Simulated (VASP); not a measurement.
HfMg3:

```xyz
4
Lattice="3.0572 0.0468 -0.0260 0.0788 5.0448 0.0163 -0.0498 0.0185 5.7863" Properties=species:S:1:pos:R:3 pbc="T T T"
Hf    1.5206    0.0264    0.9121
Mg    1.5257    2.5616    4.9088
Mg    0.0228    2.5286    1.9341
Mg   -0.0328    0.0122    3.8079
```

The cell comes from a database or a generator and needn't be the stable form of this composition.

The cell isn't the ideal one: cell strained at random at fixed volume.

| Quantity | Value |
| --- | --- |
| Program | VASP 6.6.1 |
| Task | relaxation of the atoms |
| Functional | RPBE |
| Dispersion | D4 |
| Potentials or basis | VASP PAW PBE potentials, release 64 (Hf_pv, Mg) |
| Cutoff | 520 eV |
| k mesh | 9 × 5 × 5 |
| Occupations | gaussian, width 0.05 eV |
| Spin | no spin polarisation |

At the start: pressure 0.4 GPa; volume 22.30 Å³/atom.

Task: Where does the relaxation end?

Result: Over 18 steps the energy falls by 3.3 meV/atom; space group P1 (No. 1, to 0.05 Å).

Step by step:
```csv
step,energy change (eV),largest force (eV/Å),pressure (GPa)
1,0.0000,0.1694,0.44
2,-0.0018,0.1402,0.41
3,-0.0049,0.0922,0.33
4,-0.0053,0.0984,0.29
5,-0.0057,0.0912,0.29
6,-0.0068,0.0721,0.28
7,-0.0076,0.0618,0.28
8,-0.0082,0.0577,0.28
9,-0.0086,0.0656,0.28
10,-0.0091,0.0661,0.27
11,-0.0103,0.0666,0.26
12,-0.0117,0.0655,0.24
13,-0.0119,0.0636,0.22
14,-0.0127,0.0443,0.23
15,-0.0132,0.0289,0.25
16,-0.0133,0.0149,0.25
17,-0.0134,0.0124,0.26
18,-0.0134,0.0074,0.25
```

Final structure:
```xyz
4
Lattice="3.0572 0.0468 -0.0260 0.0788 5.0448 0.0163 -0.0498 0.0185 5.7863" Properties=species:S:1:pos:R:3 pbc="T T T"
Hf    1.5206    0.0264    0.9121
Mg    1.8345    2.5636    4.9515
Mg    0.1137    2.5282    2.0186
Mg    0.1597    5.0480    3.8119
```

Caveat: the PAW data sets were made with another functional, which shifts forces and pressure a little; pairwise dispersion overbinds metals, which lowers pressure and volume.

Time and hardware: the RPBE+D4 relaxation behind this (4 atoms in its input) took 13 min of wall time on one MPI rank of Intel Xeon Platinum 8259CL (Skylake/Cascade Lake). The command was `mpirun -np 1 vasp_std > vasp.out`. The host was shared, so the time is rough.
